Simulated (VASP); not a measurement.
# AgPt3 (Pm-3m) in VASP: notebook

AgPt3 is run at these levels: r2SCAN; tasks: single point.

Program: VASP 6.6.1. These are calculated values, not measurements. Logs are shortened: lines on timing, memory, paths and dates and some standing lists are left out, and cuts for length are marked.

### Step 1. The cell of the first run

Symmetry: Pm-3m, No. 221, cubic system. The conventional cell has a = 3.942 Å, b = 3.942 Å, c = 3.942 Å, α = 90.00°, β = 90.00°, γ = 90.00°. Ag (site symmetry m-3m) has 12 Pt at 2.79 Å within 3.7 Å. Pt (site symmetry 4/mmm) has 4 Ag at 2.79 Å and 8 Pt at 2.79 Å within 3.7 Å.

### Step 2. Single point, r2SCAN

Contents of POSCAR:

```
AgPt3
1.0
    3.9419840800      0.0000000000      0.0000000000
    0.0000000000      3.9419840800      0.0000000000
    0.0000000000      0.0000000000      3.9419840800
Ag Pt
1 3
Direct
    0.0000000000      0.0000000000      0.0000000000
    0.0000000000      0.5000000000      0.5000000000
    0.5000000000      0.0000000000      0.5000000000
    0.5000000000      0.5000000000      0.0000000000
```

Contents of INCAR.step1:

```
SYSTEM = AgPt3
PREC = Accurate
ENCUT = 520
ISMEAR = -1
SIGMA = 0.1
LREAL = .False.
LASPH = .True.
NELM = 100
NBANDS = 28
GGA = PE
ALGO = Normal
EDIFF = 1E-4
LWAVE = .True.
LCHARG = .False.
```

Contents of INCAR.step2:

```
SYSTEM = AgPt3
PREC = Accurate
ENCUT = 520
EDIFF = 1E-7
ISMEAR = -1
SIGMA = 0.1
LREAL = .False.
LASPH = .True.
NELM = 100
ALGO = Normal
ISIF = 2
LWAVE = .False.
LCHARG = .False.
METAGGA = R2SCAN
LMIXTAU = .True.
NBANDS = 28
ISTART = 1
```

Contents of KPOINTS:

```
regular mesh
0
Gamma
  9 9 9
  0 0 0
```

Potentials or basis: VASP PAW PBE potentials, release 64 (Ag, Pt).

Command:

```console
$ cat potpaw_PBE.64/Ag/POTCAR potpaw_PBE.64/Pt/POTCAR > POTCAR
$ cp INCAR.step1 INCAR
$ mpirun -np 1 vasp_std > vasp.out
$ cp INCAR.step2 INCAR
$ mpirun -np 1 vasp_std > vasp.out
```

OUTCAR:

```text
SYSTEM = AgPt3
   PREC = Accurate
   ENCUT = 520
   EDIFF = 1E-7
   ISMEAR = -1
   LREAL = .False.
   LASPH = .True.
   NELM = 100
   ISIF = 2
   METAGGA = R2SCAN
   ISTART = 1

 ion  position               nearest neighbor table
   1  0.000  0.000  0.000-   2 2.79   3 2.79   4 2.79   2 2.79   3 2.79   2 2.79   4 2.79   2 2.79
                             3 2.79   4 2.79   3 2.79   4 2.79
   2  0.000  0.500  0.500-   1 2.79   3 2.79   4 2.79   1 2.79   4 2.79   1 2.79   3 2.79   1 2.79
                             3 2.79   4 2.79   4 2.79   3 2.79
   3  0.500  0.000  0.500-   1 2.79   2 2.79   4 2.79   1 2.79   4 2.79   2 2.79   4 2.79   4 2.79
                             1 2.79   2 2.79   1 2.79   2 2.79
   4  0.500  0.500  0.000-   1 2.79   2 2.79   3 2.79   2 2.79   3 2.79   1 2.79   3 2.79   3 2.79
                             1 2.79   2 2.79   2 2.79   1 2.79

  LATTYP: Found a simple cubic cell.
 ALAT       =     3.9419840800

  Lattice vectors:

 A1 = (   3.9419840800,   0.0000000000,   0.0000000000)
 A2 = (   0.0000000000,   3.9419840800,   0.0000000000)
 A3 = (   0.0000000000,   0.0000000000,   3.9419840800)

Analysis of symmetry for initial positions (statically):
=====================================================================
 Subroutine PRICEL returns:
 Original cell was already a primitive cell.

 Routine SETGRP: Setting up the symmetry group for a
 simple cubic supercell.

 Subroutine GETGRP returns: Found 48 space group operations
 (whereof 48 operations were pure point group operations)
 out of a pool of 48 trial point group operations.

The static configuration has the point symmetry O_h .

Analysis of symmetry for dynamics (positions and initial velocities):
=====================================================================
 Subroutine PRICEL returns:
 Original cell was already a primitive cell.

 Routine SETGRP: Setting up the symmetry group for a
 simple cubic supercell.

 Subroutine GETGRP returns: Found 48 space group operations
 (whereof 48 operations were pure point group operations)
 out of a pool of 48 trial point group operations.

The dynamic configuration has the point symmetry O_h .

 Subroutine INISYM returns: Found 48 space group operations
 (whereof 48 operations are pure point group operations),
 and found     1 'primitive' translations

----------------------------------------------------------------------------------------

                                     Primitive cell

  volume of cell :      61.2554

  direct lattice vectors                    reciprocal lattice vectors
     3.941984080  0.000000000  0.000000000     0.253679360  0.000000000  0.000000000
     0.000000000  3.941984080  0.000000000     0.000000000  0.253679360  0.000000000
     0.000000000  0.000000000  3.941984080     0.000000000  0.000000000  0.253679360

  length of vectors
     3.941984080  3.941984080  3.941984080     0.253679360  0.253679360  0.253679360

  position of ions in fractional coordinates (direct lattice)
     0.000000000  0.000000000  0.000000000
     0.000000000  0.500000000  0.500000000
     0.500000000  0.000000000  0.500000000
     0.500000000  0.500000000  0.000000000

  ion indices of the primitive-cell ions
   primitive index   ion index
                 1           1
                 2           2
                 3           3
                 4           4

----------------------------------------------------------------------------------------

 KPOINTS: regular mesh

Automatic generation of k-mesh.
 Grid dimensions read from file:
 generate k-points for:    9    9    9

 Generating k-lattice:

  Cartesian coordinates                     Fractional coordinates (reciprocal lattice)
     0.028186596  0.000000000  0.000000000     0.111111111  0.000000000  0.000000000
     0.000000000  0.028186596  0.000000000     0.000000000  0.111111111  0.000000000
     0.000000000  0.000000000  0.028186596     0.000000000  0.000000000  0.111111111

  Length of vectors
     0.028186596  0.028186596  0.028186596

  Shift w.r.t. Gamma in fractional coordinates (k-lattice)
     0.000000000  0.000000000  0.000000000

 Subroutine IBZKPT returns following result:
 ===========================================

 Found     35 irreducible k-points:

 Following reciprocal coordinates:
            Coordinates               Weight
  0.000000  0.000000  0.000000      1.000000
  0.111111  0.000000  0.000000      6.000000
  0.222222  0.000000  0.000000      6.000000
  0.333333  0.000000  0.000000      6.000000
  0.444444  0.000000  0.000000      6.000000
  0.111111  0.111111  0.000000     12.000000
[... 16 lines left out ...]
  0.333333  0.333333  0.111111     24.000000
  0.444444  0.333333  0.111111     48.000000
 [... further k-points ...]
   k-points           NKPTS =     35   k-points in BZ     NKDIM =     35   number of bands    NBANDS=     28
   number of dos      NEDOS =    301   number of ions     NIONS =      4
   total plane-waves  NPLWV =  27000
   dimension x,y,z NGX =    30 NGY =   30 NGZ =   30
   dimension x,y,z NGXF=    60 NGYF=   60 NGZF=   60
   ions per type =               1   3
   NGX,Y,Z   is equivalent  to a cutoff of  12.65, 12.65, 12.65 a.u.
   NGXF,Y,Z  is equivalent  to a cutoff of  25.30, 25.30, 25.30 a.u.
 SYSTEM =  AgPt3
   PREC   = accura    normal or accurate (medium, high low for compatibility)
   ISTART =      1    job   : 0-new  1-cont  2-samecut
   ICHARG =      0    charge: 1-file 2-atom 10-const
   ISPIN  =      1    spin polarized calculation?
   LNONCOLLINEAR =      F non collinear calculations
   LSORBIT =      F    spin-orbit coupling
   LASPH  =      T    aspherical Exc in radial PAW
   ENCUT  =  520.0 eV  38.22 Ry    6.18 a.u.   7.33  7.33  7.33*2*pi/ulx,y,z
   NELM   =    100;   NELMIN=  2; NELMDL=  0     # of ELM steps
   EDIFF  = 0.1E-06   stopping-criterion for ELM
   LREAL  =      F    real-space projection
   EDIFFG = 0.1E-05   stopping-criterion for IOM
   NSW    =      0    number of steps for IOM
   IBRION =     -1    ionic relax: 0-MD 1-quasi-New 2-CG
   NFREE  =      0    steps in history (QN), initial steepest desc. (CG)
   ISIF   =      2    stress and relaxation
   ISYM   =      2    0-nonsym 1-usesym 2-fastsym
   POTIM  = 0.5000    time-step for ionic-motion
   TEBEG  =    0.0;   TEEND  =   0.0 temperature during run
   PSTRESS=    0.0 pullay stress
   NELECT =      41.0000    total number of electrons
   NUPDOWN=      -1.0000    fix difference up-down
   EMIN   =  10.00;   EMAX   =-10.00  energy-range for DOS
   EFERMI =   0.00;   METHOD = LEGACY
   ISMEAR =    -1;   SIGMA  =   0.10  broadening in eV -4-tet -1-fermi 0-gaus
   EFERMI_NEDOS =   21; number of points for ismear=-14 and -15
   IALGO  =     38    algorithm
   IMIX   =      4    mixing-type and parameters
     AMIX     =   0.40;   BMIX     =  1.00
     AMIX_MAG =   1.60;   BMIX_MAG =  1.00
  volume/ion in A,a.u.               =      15.31       103.34
  Fermi-wavevector in a.u.,A,eV,Ry     =   1.432038  2.706160 27.901919  2.050733
  Thomas-Fermi vector in A             =   2.551709
   LORBIT       =      0    0 simple, 1 ext, 2 COOP (PROOUT), +10 PAW based schemes
   METAGGA = R2SCAN    functional components
   LHFCALC =     F    Hartree Fock is set to
   AEXX    =    0.0000 exact exchange contribution
   IVDW    =     0    specifies the selected vdW correction
   LEPSILON=     F    determine dielectric tensor
   LRPA    =     F    only Hartree local field effects (RPA)
 non-spin polarized calculation
  energy-cutoff  :      520.00
  volume of cell :       61.26
 maximum number of plane-waves:      1668
 NGX is ok and might be reduce to    30
   NGX = 15   NGY = 15   NGZ = 15

 number of electron      41.0000018 magnetization

 Free energy of the ion-electron system (eV)
  ---------------------------------------------------
  ext. energy  EPLUGINS =         0.00000000
  ---------------------------------------------------
  free energy    TOTEN  =      -175.87545732 eV

  energy without entropy =     -175.77031733  energy(sigma->0) =     -175.82288733

 E-fermi :  10.2199     XC(G=0): -14.3037

 val. band max:       10.1881130473   @ k =   0.3333   0.1111   0.1111
 cond. band min:      10.2236763214   @ k =   0.4444   0.4444   0.3333
 fundamental gap:      0.0355632741
 Fermi energy:        10.2198920221

 k-point     1 :       0.0000    0.0000    0.0000
  band No.  band energies     occupation
      1       0.5569      2.00000
      2       3.2846      2.00000
      3       3.2846      2.00000
      4       3.4717      2.00000
      5       3.6700      2.00000
      6       3.6700      2.00000
[... 20 lines left out ...]
     27      20.7043      0.00000
     28      22.2638      0.00000

 k-point     2 :       0.1111    0.0000    0.0000
  band No.  band energies     occupation
      1       0.7209      2.00000
      2       3.3597      2.00000
      3       3.3922      2.00000
      4       3.5768      2.00000
      5       3.7318      2.00000
      6       3.7649      2.00000
[... 20 lines left out ...]
     27      21.0797      0.00000
     28      22.2312      0.00000

 k-point     3 :       0.2222    0.0000    0.0000
  band No.  band energies     occupation
      1       1.1983      2.00000
      2       3.5444      2.00000
      3       3.6888      2.00000
      4       3.8815      2.00000
      5       3.9122      2.00000
      6       4.0462      2.00000
[... 20 lines left out ...]
     27      21.6911      0.00000
     28      21.6911      0.00000

 k-point     4 :       0.3333    0.0000    0.0000
  band No.  band energies     occupation
      1       1.9318      2.00000
      2       3.7120      2.00000
      3       4.0830      2.00000
      4       4.1927      2.00000
      5       4.3181      2.00000
      6       4.5001      2.00000
[... 578 lines left out ...]
     27      22.1254      0.00000
     28      22.6938      0.00000

 k-point    23 :       0.3333    0.3333    0.1111
  band No.  band energies     occupation
      1       3.0069      2.00000
      2       4.2324      2.00000
      3       4.2458      2.00000
      4       4.6437      2.00000
      5       5.0384      2.00000
      6       5.0806      2.00000
[... 20 lines left out ...]
     27      20.4315      0.00000
     28      22.1623      0.00000

 k-point    24 :       0.4444    0.3333    0.1111
  band No.  band energies     occupation
      1       3.5327      2.00000
      2       4.0976      2.00000
      3       4.4066      2.00000
      4       4.8941      2.00000
      5       5.1071      2.00000
      6       5.3506      2.00000
[... 20 lines left out ...]
     27      21.4770      0.00000
     28      22.6090      0.00000

 [... further k-points ...]
[... 5 lines left out ...]
  --------------------------------------------------------------------------------------
  -------------------------------------------------------------------------------------
  Total        2.0417471      2.0417471      2.0417471      0.0000000      0.0000000      0.0000000
  in kB       53.4032790     53.4032790     53.4032790      0.0000000      0.0000000      0.0000000
  external PRESSURE =      53.4032790 kB  Pullay stress =       0.0000000 kB

 VOLUME and BASIS-vectors are now :
 -----------------------------------------------------------------------------
  energy-cutoff  :      520.00
  volume of cell :       61.26
      direct lattice vectors                 reciprocal lattice vectors
     3.941984080  0.000000000  0.000000000     0.253679360  0.000000000  0.000000000
     0.000000000  3.941984080  0.000000000     0.000000000  0.253679360  0.000000000
     0.000000000  0.000000000  3.941984080     0.000000000  0.000000000  0.253679360

 POSITION                                       TOTAL-FORCE (eV/Angst)
 -----------------------------------------------------------------------------------
      0.00000      0.00000      0.00000         0.000000      0.000000      0.000000
      0.00000      1.97099      1.97099         0.000000      0.000000      0.000000
      1.97099      0.00000      1.97099         0.000000      0.000000      0.000000
      1.97099      1.97099      0.00000         0.000000      0.000000      0.000000
 -----------------------------------------------------------------------------------
    total drift:                                0.000000      0.000000     -0.000000

  FREE ENERGIE OF THE ION-ELECTRON SYSTEM (eV)
  ---------------------------------------------------
  free  energy   TOTEN  =      -175.8754573245 eV

  energy  without entropy=     -175.7703173320  energy(sigma->0) =     -175.82288733
```

Run time: 1.9 min. Hardware: 1 thread of Intel Xeon Platinum 8488C (Sapphire Rapids), shared host; peak memory 0.2 GiB.

What came out:

```yaml
Free_energy: -175.8755 eV
Pressure: 5.3 GPa
```

Caveat: the PAW data sets were made with another functional, which shifts forces and pressure a little; spin-orbit coupling is left out, which moves the levels of the heavy elements.

### Step 3. Single point, r2SCAN

This run uses another cell than the first one, of 15.63 Å³/atom, 1.020 times its volume.

Contents of POSCAR:

```
AgPt3
1.0
    3.9686199131      0.0000000000      0.0000000000
    0.0000000000      3.9686199131      0.0000000000
    0.0000000000      0.0000000000      3.9686199131
Ag Pt
1 3
Direct
    0.0000000000      0.0000000000      0.0000000000
    0.0000000000      0.5000000000      0.5000000000
    0.5000000000      0.0000000000      0.5000000000
    0.5000000000      0.5000000000      0.0000000000
```

Contents of INCAR.step1:

```
PREC = Accurate
ENCUT = 520
ISMEAR = -1
SIGMA = 0.1
LREAL = False
LASPH = True
NELM = 80
NBANDS = 28
GGA = PE
ALGO = Normal
EDIFF = 1E-4
LWAVE = True
LCHARG = False
```

Contents of INCAR.step2:

```
PREC = Accurate
ENCUT = 520
EDIFF = 1E-6
ISMEAR = -1
SIGMA = 0.1
LREAL = False
LASPH = True
NELM = 80
ALGO = Normal
ISIF = 2
LWAVE = False
LCHARG = False
METAGGA = R2SCAN
LMIXTAU = True
NBANDS = 28
ISTART = 1
```

Contents of KPOINTS:

```
regular mesh
0
Gamma
  8 8 8
```

Potentials or basis: VASP PAW PBE potentials, release 64 (Ag, Pt).

Command:

```console
$ cat potpaw_PBE.64/Ag/POTCAR potpaw_PBE.64/Pt/POTCAR > POTCAR
$ cp INCAR.step1 INCAR
$ mpirun -np 1 vasp_std > vasp.out
$ cp INCAR.step2 INCAR
$ mpirun -np 1 vasp_std > vasp.out
```

Wall time 1.9 min (1 thread of Intel Xeon Platinum 8488C (Sapphire Rapids), shared host); peak memory 0.2 GiB.

Results (log left out):

| Quantity | Value |
| --- | --- |
| Free energy | -175.9031 eV |
| Pressure | 0.5 GPa |

Levels at points of the mesh, in eV from the Fermi level:
```
           k point  band 17  band 18  band 19  band 20  band 21  band 22  band 23  band 24
(0.00, 0.00, 0.00)    -0.56     0.23     0.73     0.73     0.73     2.25     2.25     2.25
(0.50, 0.00, 0.00)    -1.81    -1.81    -1.70    -0.79    -0.67     0.73     7.59     7.94
(0.50, 0.50, 0.00)    -2.31    -2.27    -1.45    -1.37     0.36     1.63     2.13     2.13
(0.50, 0.50, 0.50)    -0.67     0.01     0.08     0.08     0.08     0.28     0.28     0.28
```

Caveat: the PAW data sets were made with another functional, which shifts forces and pressure a little; spin-orbit coupling is left out, which moves the levels of the heavy elements.

### Step 4. Single point, r2SCAN

This run uses another cell than the first one, of 15.63 Å³/atom, 1.020 times its volume.

Contents of POSCAR:

```
AgPt3
1.0
    3.9686199100      0.0000000000      0.0000000000
    0.0000000000      3.9686199100      0.0000000000
    0.0000000000      0.0000000000      3.9686199100
Ag Pt
1 3
Direct
    0.0000000000      0.0000000000      0.0000000000
    0.0000000000      0.5000000000      0.5000000000
    0.5000000000      0.0000000000      0.5000000000
    0.5000000000      0.5000000000      0.0000000000
```

Contents of INCAR.step1:

```
SYSTEM = AgPt3
PREC = Accurate
ENCUT = 520
ISMEAR = -1
SIGMA = 0.1
LREAL = .FALSE.
LASPH = .TRUE.
NELM = 60
NBANDS = 28
GGA = PE
ALGO = Normal
EDIFF = 1E-4
LWAVE = .TRUE.
LCHARG = .FALSE.
```

Contents of INCAR.step2:

```
SYSTEM = AgPt3
PREC = Accurate
ENCUT = 520
EDIFF = 1E-6
ISMEAR = -1
SIGMA = 0.1
LREAL = .FALSE.
LASPH = .TRUE.
NELM = 60
ALGO = Normal
ISIF = 2
LWAVE = .FALSE.
LCHARG = .FALSE.
METAGGA = R2SCAN
LMIXTAU = .TRUE.
NBANDS = 28
ISTART = 1
```

Contents of KPOINTS:

```
Automatic mesh
0
G
  9 9 9
  0 0 0
```

Command:

```console
$ cat potpaw_PBE.64/Ag/POTCAR potpaw_PBE.64/Pt/POTCAR > POTCAR
$ cp INCAR.step1 INCAR
$ mpirun -np 1 vasp_std > vasp.out
$ cp INCAR.step2 INCAR
$ mpirun -np 1 vasp_std > vasp.out
```

It took 2.1 min on 1 thread of Intel Xeon Platinum 8488C (Sapphire Rapids), shared host; peak memory 0.2 GiB.

The run converged. Its results:

| Property | Result |
| --- | --- |
| Free energy | -175.8985 eV |
| Pressure | 0.5 GPa |

Levels at points of the mesh, in eV from the Fermi level:
```csv
k point,band 16,band 17,band 18,band 19,band 20,band 21,band 22,band 23,band 24,band 25
"(0.00, 0.00, 0.00)",-0.55,-0.55,0.24,0.74,0.74,0.74,2.27,2.27,2.27,8.61
```

Caveat: the PAW data sets were made with another functional, which shifts forces and pressure a little; spin-orbit coupling is left out, which moves the levels of the heavy elements.

### Step 5. Single point, r2SCAN

This run uses another cell than the first one, of 15.94 Å³/atom, 1.041 times its volume.

Contents of POSCAR:

```
AgPt3
1.0
    3.9949029300      0.0000000000      0.0000000000
    0.0000000000      3.9949029300      0.0000000000
    0.0000000000      0.0000000000      3.9949029300
Ag Pt
1 3
Direct
    0.0000000000      0.0000000000      0.0000000000
    0.0000000000      0.5000000000      0.5000000000
    0.5000000000      0.0000000000      0.5000000000
    0.5000000000      0.5000000000      0.0000000000
```

Contents of INCAR.step1:

```
ALGO     = Normal         # electronic algorithm
EDIFF    = 1E-4           # SCF threshold, eV
ENCUT    = 520            # plane-wave cutoff, eV
GGA      = PE             # functional
ISMEAR   = -1             # smearing method
LASPH    = True           # aspherical terms in the spheres
LCHARG   = False          # write CHGCAR
LREAL    = False          # projectors in reciprocal space
LWAVE    = True           # write WAVECAR
NBANDS   = 28             # bands
NELM     = 80             # most SCF steps
PREC     = Accurate       # precision mode
SIGMA    = 0.1            # smearing width, eV
```

Contents of INCAR.step2:

```
ALGO     = Normal         # electronic algorithm
EDIFF    = 1E-6           # SCF threshold, eV
ENCUT    = 520            # plane-wave cutoff, eV
ISIF     = 2              # what is computed and relaxed
ISMEAR   = -1             # smearing method
ISTART   = 1            
LASPH    = True           # aspherical terms in the spheres
LCHARG   = True           # write CHGCAR
LELF     = True           # ELF
LMIXTAU  = True         
LREAL    = False          # projectors in reciprocal space
LVHAR    = True         
LWAVE    = False          # write WAVECAR
METAGGA  = R2SCAN         # meta-GGA
NBANDS   = 28             # bands
NELM     = 80             # most SCF steps
PREC     = Accurate       # precision mode
SIGMA    = 0.1            # smearing width, eV
```

Contents of KPOINTS:

```
k-points
0
Gamma
  9 9 9
```

Command:

```console
$ cat potpaw_PBE.64/Ag/POTCAR potpaw_PBE.64/Pt/POTCAR > POTCAR
$ cp INCAR.step1 INCAR
$ mpirun -np 1 vasp_std > vasp.out
$ cp INCAR.step2 INCAR
$ mpirun -np 1 vasp_std > vasp.out
```

Wall time 1.9 min (1 thread of Intel Xeon Platinum 8488C (Sapphire Rapids), shared host); peak memory 0.2 GiB.

The run converged. Its results:

| Item | Value |
| --- | --- |
| Free energy | -175.8862 eV |
| Pressure | -3.7 GPa |

Levels at points of the mesh, in eV from the Fermi level:
```
           k point  band 18  band 19  band 20  band 21  band 22  band 23
(0.00, 0.00, 0.00)     0.23     0.71     0.71     0.71     2.30     2.30
```

Caveat: the PAW data sets were made with another functional, which shifts forces and pressure a little; spin-orbit coupling is left out, which moves the levels of the heavy elements.

(Part 1 of 2 ends here.)
